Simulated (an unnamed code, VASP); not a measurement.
# Si24NO47 in two plane-wave programs, part 2 of 2

Aim: how closely do two programs agree when they are given the same cell, functional and k mesh?  The structure shown is the end of the VASP relaxation below.

VASP 6.6.1 and the unnamed code.

So far: Starting point; VASP: relaxation, PBEsol.

### Step 3. The unnamed code: single point, PBEsol

Level of this step: the unnamed code beside VASP: Kohn-Sham DFT, plane waves, PBEsol (unnamed code).

The unnamed code runs on its default PAW (the set named soft_2) files.

The same cell, functional, mesh and smearing now go to the unnamed code, which takes its cutoff from its data sets.

input.yaml reads:

```yaml
crystal:
  lattice:
    - [9.89355507, 0.0, 0.0]
    - [-4.94677753, 8.56807002, 0.0]
    - [0.0, 0.0, 10.8936536]
  atoms:
    - { symbol: Si, position: [0.22868178, 0.99643184, 0.33493957], spin: 0.6 }
    - { symbol: Si, position: [0.23473745, 0.99984727, 0.83291605] }
    - { symbol: Si, position: [0.23516086, 0.49982285, 0.33318472] }
    - { symbol: Si, position: [0.23457508, 0.5004634, 0.83462466] }
    - { symbol: Si, position: [0.73511953, 0.0004595, 0.33305882] }
    - { symbol: Si, position: [0.73526872, 0.00049219, 0.83336033] }
    - { symbol: Si, position: [0.73493362, 0.49949574, 0.33337502] }
    - { symbol: Si, position: [0.73536443, 0.50062028, 0.83225642] }
    - { symbol: Si, position: [0.26472006, 0.26399208, 0.99999317] }
    - { symbol: Si, position: [0.26421992, 0.264625, 0.50077217] }
    - { symbol: Si, position: [0.26543573, 0.76639459, 0.00152774] }
    - { symbol: Si, position: [0.26481067, 0.76392244, 0.50055682] }
    - { symbol: Si, position: [0.77104053, 0.26893521, 0.99824937] }
    - { symbol: Si, position: [0.76528059, 0.26515748, 0.50021542] }
    - { symbol: Si, position: [0.76490411, 0.76497569, 0.99987596] }
    - { symbol: Si, position: [0.76523046, 0.76516762, 0.49959462] }
    - { symbol: Si, position: [0.00134847, 0.2353027, 0.16612919] }
    - { symbol: Si, position: [0.00032515, 0.23593485, 0.66783143] }
    - { symbol: Si, position: [0.99851621, 0.73443472, 0.16716913] }
    - { symbol: Si, position: [5.63e-06, 0.73534104, 0.66580691] }
    - { symbol: Si, position: [0.50339685, 0.23463036, 0.16575382], spin: 0.6 }
    - { symbol: Si, position: [0.49996775, 0.23500019, 0.66639713] }
    - { symbol: Si, position: [0.50020072, 0.73517193, 0.16674257] }
    - { symbol: Si, position: [0.50017412, 0.73488939, 0.66705662] }
    - { symbol: "N", position: [0.36300818, 0.05763933, 0.21950764], spin: 0.6 }
    - { symbol: O, position: [0.36609579, 0.07263245, 0.72566037] }
    - { symbol: O, position: [0.36691729, 0.5725621, 0.22631179] }
    - { symbol: O, position: [0.36576534, 0.57297884, 0.72687709] }
    - { symbol: O, position: [0.86583079, 0.07367863, 0.22522605] }
    - { symbol: O, position: [0.86672847, 0.07271617, 0.72616542] }
    - { symbol: O, position: [0.86540077, 0.57080629, 0.22536542] }
    - { symbol: O, position: [0.86459821, 0.57307076, 0.72364992] }
    - { symbol: O, position: [0.42706931, 0.29064025, 0.05888774] }
    - { symbol: O, position: [0.4274027, 0.29327348, 0.55870247] }
    - { symbol: O, position: [0.4280667, 0.7935182, 0.05905685] }
    - { symbol: O, position: [0.42758126, 0.79367067, 0.55963519] }
    - { symbol: O, position: [0.93348301, 0.2955637, 0.0561829] }
    - { symbol: O, position: [0.92754912, 0.29357835, 0.55977868] }
    - { symbol: O, position: [0.92730785, 0.79333909, 0.05892775] }
    - { symbol: O, position: [0.92848003, 0.79495392, 0.55832554] }
    - { symbol: O, position: [0.20061262, 0.13056884, 0.39546254] }
    - { symbol: O, position: [0.20537784, 0.13328621, 0.89232092] }
    - { symbol: O, position: [0.2066607, 0.63360797, 0.39274883] }
    - { symbol: O, position: [0.20630965, 0.63401171, 0.89464196] }
    - { symbol: O, position: [0.70591204, 0.13379237, 0.39280446] }
    - { symbol: O, position: [0.70804544, 0.13528615, 0.89250409] }
    - { symbol: O, position: [0.70630268, 0.63337849, 0.39260079] }
    - { symbol: O, position: [0.70588966, 0.63333126, 0.89275457] }
    - { symbol: O, position: [0.1350134, 0.20479815, 0.10863644] }
    - { symbol: O, position: [0.13574858, 0.20893992, 0.61005158] }
    - { symbol: O, position: [0.1340266, 0.70797369, 0.10879857] }
    - { symbol: O, position: [0.13339289, 0.70508267, 0.60770248] }
    - { symbol: O, position: [0.64360738, 0.215338, 0.10761948] }
    - { symbol: O, position: [0.63376993, 0.20618989, 0.60733159] }
    - { symbol: O, position: [0.63407701, 0.70642335, 0.10755003] }
    - { symbol: O, position: [0.63399224, 0.70640374, 0.60725765] }
    - { symbol: O, position: [0.2931399, 0.4266759, 0.44049197] }
    - { symbol: O, position: [0.29369969, 0.42674487, 0.94112755] }
    - { symbol: O, position: [0.29072117, 0.92647293, 0.4424969], spin: 0.6 }
    - { symbol: O, position: [0.29401932, 0.92761675, 0.93990689] }
    - { symbol: O, position: [0.79416601, 0.4276012, 0.44084016] }
    - { symbol: O, position: [0.79902628, 0.43049484, 0.9377809] }
    - { symbol: O, position: [0.79357535, 0.92758059, 0.44032862] }
    - { symbol: O, position: [0.79347235, 0.92735974, 0.94059405] }
    - { symbol: O, position: [0.07269501, 0.36670126, 0.27341081] }
    - { symbol: O, position: [0.07149351, 0.36728034, 0.77529678] }
    - { symbol: O, position: [0.06362707, 0.86388301, 0.2767472] }
    - { symbol: O, position: [0.07227077, 0.86618734, 0.77338122] }
    - { symbol: O, position: [0.57240369, 0.36502082, 0.27457216] }
    - { symbol: O, position: [0.5723728, 0.36595078, 0.7741634] }
    - { symbol: O, position: [0.57261491, 0.86663489, 0.27394759] }
    - { symbol: O, position: [0.57285332, 0.8669158, 0.77386352] }
hamiltonian:
  xc: pbesol
  pseudopotentials: { kind: paw }
magnetization:
  spin_polarized: true
kpoints:
  mp_grid: { grid: [2, 2, 1] }
scf:
  occupations: { method: gaussian, width: 0.05 }
  n_extra_bands: 25
output:
  forces: true
  eigenvalues: true
```

On the command line:

```bash
> dft run input.yaml --threads 16 --pin off --max-ram 36864MiB --backend cpu --events-out ev --progress --plain --runs-dir out
```

Numbers of over 12 decimals in the logs are rounded to 6 here.

The program printed:

```text
Warning: the band count 217 (scf.n_extra_bands) hosts the net moment |M| = 2.4000 μB (N_el = 383) but caps the reachable moment at 2·n_bands − N_el = 51.0000 μB, below the 265 bands that the automatic rule leaves for it — a moment growing past the seed, or the majority channel's smearing tail, pins there with fewer empty majority states than that count leaves; raise or omit scf.n_extra_bands unless the cap is intended
scf.n_extra_bands = 25 over 192 filled bands (N_el = 383.0): the run solves 217 bands
Engine: dft, aarch64-unknown-linux-gnu
Pseudopotentials: kind: paw
Pseudopotential: Si, paw, valence charge 4, recommended cutoff 420 eV (normal), Si.paw
Pseudopotential: N, paw, valence charge 5, recommended cutoff 420 eV (normal), N.paw
Pseudopotential: O, paw, valence charge 6, recommended cutoff 420 eV (normal), O.paw
Functional definition: PBEsol
  exchange = pbesol_x
  correlation = pbesol_c
Crystal: 72 atoms, lattice volume = 923.441 Å³
Basis set: ecut = 420 eV, 18049 PW (Γ), exchange–correlation on 144×144×150 points (8 copies of the dense FFT grid, shifted against one another)
Bands: 217, of which v1, the nominal top of the filled ones, is band 192 counted from 1 (191 counted from 0)
Symmetry: 1 space group operations
Space group: P1 (ITA 1), of the structure as read, at distance tolerance 9.7e-5 Å
Magnetic group: BNS 1.1 (UNI 1), of the structure as read, at distance tolerance 9.7e-5 Å
k-points: 4
Non-local potential: Si, projectors of the file, l = 0: 2, l = 1: 2, l = 2: 2
Non-local potential: N, projectors of the file, l = 0: 2, l = 1: 2, l = 2: 1
Non-local potential: O, projectors of the file, l = 0: 2, l = 1: 2, l = 2: 1
PAW form: soft (Blöchl's): semilocal exchange-correlation on the pseudo side does not see the compensation charge
PAW frozen core: Si, regenerated for the run's functional, and the local potential with it (the file was generated under x = pbe(κ = 0.804, μ = 0.219515), c = pbe(β = 0.066725))
PAW frozen core: N, regenerated for the run's functional, and the local potential with it (the file was generated under x = pbe(κ = 0.804, μ = 0.219515), c = pbe(β = 0.066725))
PAW frozen core: O, regenerated for the run's functional, and the local potential with it (the file was generated under x = pbe(κ = 0.804, μ = 0.219515), c = pbe(β = 0.066725))
PAW one-centre angular grid: Si, 110 points (default); XC on 64 Gauss nodes
PAW one-centre angular grid: N, 110 points (default); XC on 64 Gauss nodes
PAW one-centre angular grid: O, 110 points (default); XC on 64 Gauss nodes
Initial density: superposition of atomic densities (chi_scale 0.1, normalization cell, long waves kept (reshape's long-wave potential 0.22 eV rms))
Starting moments: Σ|m| = 2.4 μB on 4 of 72 sites
Initial wavefunctions: pseudopotential atomic-orbital guess
Functional: x = pbesol(κ = 0.804, μ = 0.123457), c = pbesol(β = 0.046)
SCF iter   1: F=—  HF=-41769.255544 eV  |F-HF|=—  |Δ(HF+E_count)|=         —  Δρ=6.13e-2 (↑5.87e-2 ↓6.13e-2)  dr2=1.28e2  dr2_m=4.60e-1  M=0.480 μB ∫|m|=0.628 μB  β_m=0.30  ethr=3.10e-3  ⟨swp⟩=7.1  Hψ=8514  notcnv=0  defer=33
preconditioner: auto → Kerker (q_TF=auto, 2.356 Å⁻¹)  [metal: Δε(μ)=0.011 eV  Ē_g=16.271 eV  σ=0.050 eV  W_gap=0.12  n_scr=212 (ndim 8)  ℏωp=23.9 eV  f_vac=0.005  D(μ)=32.62/eV (n_scr^D=236)]
spin=Collinear: Kerker preconditioning applied to the charge; magnetization (m = ρ↑ − ρ↓) channel mixes plain (no charge-response kernel on spin).
SCF iter   2: F=—  HF=-41743.453554 eV  |F-HF|=—  |Δ(HF+E_count)|=    2.58e1  Δρ=3.41e-2 (↑3.29e-2 ↓3.41e-2)  dr2=3.91e1  dr2_m=3.21e-1  M=1.000 μB ∫|m|=1.084 μB  β_m=0.30  ethr=3.10e-3  ⟨swp⟩=3.0  Hψ=3633  notcnv=0  defer=140
preconditioner: auto → Resta (q_TF=auto, 2.356 Å⁻¹)  ε∞=3.3  [insulator: Δε(μ)=0.369 eV  Ē_g=15.687 eV  σ=0.050 eV  W_gap=1.00  n_scr=212 (ndim 8)  ℏωp=23.9 eV  f_vac=0.003  D(μ)=0.00/eV (n_scr^D=0)  ε∞_Penn≈3.3]
spin=Collinear: Resta preconditioning applied to the charge; magnetization (m = ρ↑ − ρ↓) channel mixes plain (no charge-response kernel on spin).
SCF iter   3: F=—  HF=-41733.967716 eV  |F-HF|=—  |Δ(HF+E_count)|=    9.49e0  Δρ=1.68e-2 (↑1.63e-2 ↓1.68e-2)  dr2=5.85e0  dr2_m=1.39e-1  M=0.997 μB ∫|m|=1.083 μB  β_m=0.30  ethr=3.10e-3  ⟨swp⟩=3.0  Hψ=3329  notcnv=0  defer=140
SCF iter   4: F=—  HF=-41733.467108 eV  |F-HF|=—  |Δ(HF+E_count)|=   5.01e-1  Δρ=1.21e-2 (↑1.10e-2 ↓1.21e-2)  dr2=2.37e0  dr2_m=1.35e-1  M=1.000 μB ∫|m|=1.083 μB  β_m=0.30  ethr=1.53e-3  ⟨swp⟩=2.1  Hψ=2195  notcnv=0  defer=140
SCF iter   5: F=—  HF=-41733.384954 eV  |F-HF|=—  |Δ(HF+E_count)|=   8.22e-2  Δρ=4.32e-3 (↑3.66e-3 ↓4.32e-3)  dr2=1.48e-1  dr2_m=9.95e-2  M=1.000 μB ∫|m|=1.074 μB  β_m=0.30  ethr=6.18e-4  ⟨swp⟩=3.9  Hψ=2980  notcnv=0  defer=140
SCF iter   6: F=—  HF=-41733.467736 eV  |F-HF|=—  |Δ(HF+E_count)|=   8.28e-2  Δρ=3.11e-3 (↑2.86e-3 ↓3.11e-3)  dr2=5.95e-2  dr2_m=5.82e-2  M=1.000 μB ∫|m|=1.069 μB  β_m=0.30  ethr=3.88e-5  ⟨swp⟩=2.0  Hψ=3260  notcnv=0  defer=140
SCF iter   7: F=—  HF=-41733.548000 eV  |F-HF|=—  |Δ(HF+E_count)|=   8.03e-2  Δρ=2.23e-3 (↑2.23e-3 ↓1.92e-3)  dr2=1.23e-2  dr2_m=3.35e-2  M=1.000 μB ∫|m|=1.067 μB  β_m=0.30  ethr=1.55e-5  ⟨swp⟩=2.6  Hψ=2833  notcnv=0  defer=140
SCF iter   8: F=—  HF=-41733.568737 eV  |F-HF|=—  |Δ(HF+E_count)|=   2.07e-2  Δρ=1.57e-3 (↑1.57e-3 ↓1.48e-3)  dr2=9.64e-4  dr2_m=1.94e-2  M=1.000 μB ∫|m|=1.067 μB  β_m=0.30  ethr=3.21e-6  ⟨swp⟩=2.0  Hψ=3026  notcnv=0  defer=140
SCF iter   9: F=—  HF=-41733.577424 eV  |F-HF|=—  |Δ(HF+E_count)|=   8.69e-3  Δρ=1.18e-3 (↑1.13e-3 ↓1.18e-3)  dr2=4.13e-4  dr2_m=1.12e-2  M=1.000 μB ∫|m|=1.067 μB  β_m=0.30  ethr=2.52e-7  ⟨swp⟩=3.0  Hψ=3846  notcnv=0  defer=140
Mixer restart at iter 9: flushing history
spin-set hold released at iteration 9 (site moments contracting): the magnetisation degrees of freedom join the quasi-Newton model from the next iteration; the mixer history was flushed
SCF iter  10: F=—  HF=-41733.582087 eV  |F-HF|=—  |Δ(HF+E_count)|=   4.66e-3  Δρ=9.06e-4 (↑8.61e-4 ↓9.06e-4)  dr2=3.16e-4  dr2_m=6.55e-3  M=1.000 μB ∫|m|=1.067 μB  β_m=0.65  ethr=1.08e-7  ⟨swp⟩=3.0  Hψ=3637  notcnv=0  defer=140
SCF iter  11: F=—  HF=-41733.588575 eV  |F-HF|=—  |Δ(HF+E_count)|=   6.49e-3  Δρ=7.50e-5 (↑7.50e-5 ↓5.17e-5)  dr2=9.12e-5  dr2_m=1.65e-5  M=1.000 μB ∫|m|=1.074 μB  β_m=0.75  ethr=8.24e-8  ⟨swp⟩=3.5  Hψ=4296  notcnv=0  defer=140
SCF iter  12: F=—  HF=-41733.587479 eV  |F-HF|=—  |Δ(HF+E_count)|=   1.10e-3  Δρ=3.91e-5 (↑3.13e-5 ↓3.91e-5)  dr2=3.38e-5  dr2_m=2.32e-6  M=1.000 μB ∫|m|=1.074 μB  β_m=0.71  ethr=2.38e-8  ⟨swp⟩=2.0  Hψ=3111  notcnv=0  defer=140
SCF iter  13: F=—  HF=-41733.587477 eV  |F-HF|=—  |Δ(HF+E_count)|=   2.62e-6  Δρ=1.10e-5 (↑1.02e-5 ↓1.10e-5)  dr2=2.66e-6  dr2_m=2.63e-7  M=1.000 μB ∫|m|=1.074 μB  β_m=0.78  ethr=8.83e-9  ⟨swp⟩=2.0  Hψ=3084  notcnv=0  defer=140
SCF iter  14: F=—  HF=-41733.587478 eV  |F-HF|=—  |Δ(HF+E_count)|=   1.26e-6  Δρ=5.17e-6 (↑3.63e-6 ↓5.17e-6)  dr2=5.06e-7  dr2_m=3.95e-8  M=1.000 μB ∫|m|=1.074 μB  β_m=0.80  ethr=6.96e-10  ⟨swp⟩=2.5  Hψ=3153  notcnv=0  defer=140
SCF iter  15: F=—  HF=-41733.587478 eV  |F-HF|=—  |Δ(HF+E_count)|=   2.27e-7  Δρ=2.24e-6 (↑1.36e-6 ↓2.24e-6)  dr2=9.55e-8  dr2_m=9.53e-9  M=1.000 μB ∫|m|=1.074 μB  β_m=0.84  ethr=2.61e-11  ⟨swp⟩=17.2  Hψ=11709  notcnv=0
SCF iter  16: F=-41733.587478 eV  HF=-41733.587478 eV  |F-HF|=2.47e-9  |Δ(HF+E_count)|=   5.38e-8  Δρ=8.27e-7 (↑4.83e-7 ↓8.27e-7)  dr2=9.65e-9  dr2_m=1.58e-9  M=1.000 μB ∫|m|=1.074 μB  ethr=2.49e-11  ⟨swp⟩=4.0  Hψ=5466  notcnv=0
SCF 1 converged in 16 iterations: F = -41733.587478 eV  dr2 = 9.65e-9
  greatest PAW one-centre occupation: 0.862 electrons in one spin orbital (limit 2), on the O atom at site 58 (counted from 0), in its partial waves of l = 0
SCF converged after 16 iterations
Magnetization: 1.0000 μB (192.0000 up, 191.0000 down)
Absolute magnetization: 1.0754 μB (∫|ρ↑−ρ↓|, with the PAW one-centre terms)
Spin contamination: 0.0026 ħ² per cell (⟨S²⟩ above its minimum at these occupations)
Per-site moments (μB) at R_I (Å): [(-0.00171292, 0.670427), (-3.0939007413379193e-6, 0.668631), (-5.247500399421944e-6, 0.668360), (3.285376753718518e-5, 0.667804), (9.91149779429054e-6, 0.668177), (2.2032166521488137e-6, 0.668331), (-4.535585727337922e-5, 0.668480), (7.054420720826976e-6, 0.668477), (3.639820952659785e-5, 0.668264), (1.7744298782293894e-5, 0.668301), (-1.678525069169368e-6, 0.667928), (0.000226703,  [...]
Free energy (F): -41733.587478 eV
Harris-Foulkes:  -41733.587478 eV  (|F-HF|=2.47e-9)
Internal energy: -41733.587478 eV  (E = F + TS)
E sigma→0 (E₀):  -41733.587478 eV
Fermi energy:    3.544658 eV
--- Per-component energies (eV) ---
  E_band       = -1703.895864
  E_kinetic    = 9566.582946
  E_local      = -23456.044692  (includes V_loc(G=0)·N_el)
  E_nonlocal   = 2900.720682
  E_hartree    = 8364.175084
  E_xc         = -4820.482733
  E_vxc        = -5626.151147  (∫ρ·V_xc dr)
  E_paw        = -19309.405085  (= ΣΔE_a)
  E_vpaw       = -1817.473664  (= ΣTr[D̂ρ^β])
  E_aug_tail   = 0.122014  (compensation charges beyond the density's cutoff)
  E_ewald      = -14981.699779
  E_core_change = 2.444086  (= ΣΔE_core)
  E_smearing   = -0.000000  (= −TS)
  E_closure    = -0.000000  (closes the sum)
  Σ components = -41733.587478   (vs F -41733.587478, Δ=0.00e0)
--- Forces (eV/Å), atoms counted from 1 ---
  atom   1  Si    -0.00356351    -0.03019166     0.02319695
  atom   2  Si     0.00687927    -0.00590740     0.00115713
  atom   3  Si     0.01811568    -0.00665326    -0.00340011
  atom   4  Si     0.02472526     0.00252504    -0.00654073
  atom   5  Si     0.00864616     0.00210109    -0.00747640
  atom   6  Si     0.01622973    -0.00050223    -0.00155973
  atom   7  Si     0.02042431     0.00278126     0.01299864
  atom   8  Si     0.02361123     0.00010342     0.00257760
  atom   9  Si     0.00045435    -0.01645478    -0.01535953
  atom  10  Si    -0.00842794    -0.03107601     0.00222810
  atom  11  Si    -0.00838020    -0.00557006    -0.01522753
  atom  12  Si    -0.01267986     0.00423714     0.00301530
  atom  13  Si    -0.01430207    -0.01562384    -0.00635115
  atom  14  Si     0.00609421    -0.01773655     0.00723711
  atom  15  Si    -0.01637428    -0.01550810     0.00298686
  atom  16  Si    -0.01222171     0.00562122     0.00705496
  atom  17  Si    -0.00901918     0.01055129    -0.01394150
  atom  18  Si    -0.01349747     0.01775260     0.00072191
  atom  19  Si    -0.01757328     0.02627118     0.00082316
  atom  20  Si    -0.02573408     0.01560739     0.00254827
  atom  21  Si     0.00820839     0.03853620    -0.01922192
  atom  22  Si    -0.01084640     0.00703118     0.01538237
  atom  23  Si     0.00062056     0.01845474    -0.00251545
  atom  24  Si    -0.00726896     0.01362325     0.01480185
[...]
atom  65  O      0.02625538     0.00591918    -0.00449596
  atom  66  O      0.03027584     0.01581007    -0.00444454
  atom  67  O      0.02017409     0.00702189    -0.01572211
  atom  68  O      0.02734846     0.01425567     0.00930207
  atom  69  O      0.00387387    -0.00579010    -0.01248569
  atom  70  O      0.02147743     0.00431945    -0.00301258
  atom  71  O      0.02293671     0.00867084     0.00418716
  atom  72  O      0.01736175     0.00431328    -0.00282791
  max |Σ_I F_I| component: 1.07e-5 eV/Å
--- Band table (eV; the first three rows and the last of 8) ---
  k-point 0 ↑: bands = [... 188 lower, 2.2048, 2.2314, 2.3846, 2.7582, 8.0183, 9.9494, 9.9657, 10.2227, ... 21 higher]
  k-point 1 ↑: bands = [... 188 lower, 2.1580, 2.2222, 2.3696, 2.7525, 8.8858, 8.9166, 10.1021, 10.1260, ... 21 higher]
  k-point 2 ↑: bands = [... 188 lower, 2.1947, 2.2164, 2.3512, 2.7583, 8.8818, 8.9159, 10.1128, 10.1236, ... 21 higher]
  k-point 3 ↓: bands = [... 188 lower, 2.2119, 2.2456, 3.1276, 3.9608, 8.8847, 8.9525, 10.1089, 10.1153, ... 21 higher]
```

Elapsed: 23 s, on 16 threads of Arm Neoverse V2, shared host; peak memory 6.1 GiB.

Reading the cycles: dr2 is the Hartree energy of the density residual (eV), the measure of convergence; HF is the Harris–Foulkes estimate of the energy, which meets the free energy F at convergence.

### Step 4. Side by side

Known differences besides the PAW data sets themselves: the cutoff is 420 eV in the unnamed code and 400 eV in VASP (PREC = Normal, projectors in real space); the unnamed code makes its cores anew for this functional, VASP keeps those of its PBE data sets; VASP leaves aspherical gradient terms in its spheres out (LASPH is not set), the unnamed code keeps them; site moments are counted in spheres of each program's own size. Total energies have different zeros and are not compared.

Both answers:

| quantity | unnamed code | VASP | difference |
| --- | --- | --- | --- |
| gap on the k mesh (eV) | 0.816 | 0.808 | +0.008 |
| total moment (μB) | 1.00 | 1.00 | 0.00 |
| moment on N25 (μB) | 0.50 | 0.52 | -0.02 |

At this near-relaxed geometry the largest component of a force difference is 44 meV/Å.

### Step 5. Outcome

- difference in gap on the k mesh (single point, PBEsol): 0.0079 eV
- r.m.s. force difference (single point, PBEsol): 11 meV/Å

In words: The r.m.s. force difference is 11 meV/Å (single point, PBEsol), within the 12 meV/Å picked in this series as the mark of a large difference. Differences of this kind measure data sets and numerical settings, not the functional's error against experiment.

[Lines on the potential files, build, host, timing and source positions are cut from VASP's logs without a mark.]

[Logs are printed without paths, hosts, clocks, repeated set-up lines and the standing remarks that a program may print on its own settings, such as how far it seeks lower states.]

[Hosts, paths, dates, database ids (printed as entryN), source tags and the programs' standing remarks are cut or masked in the printed files.]
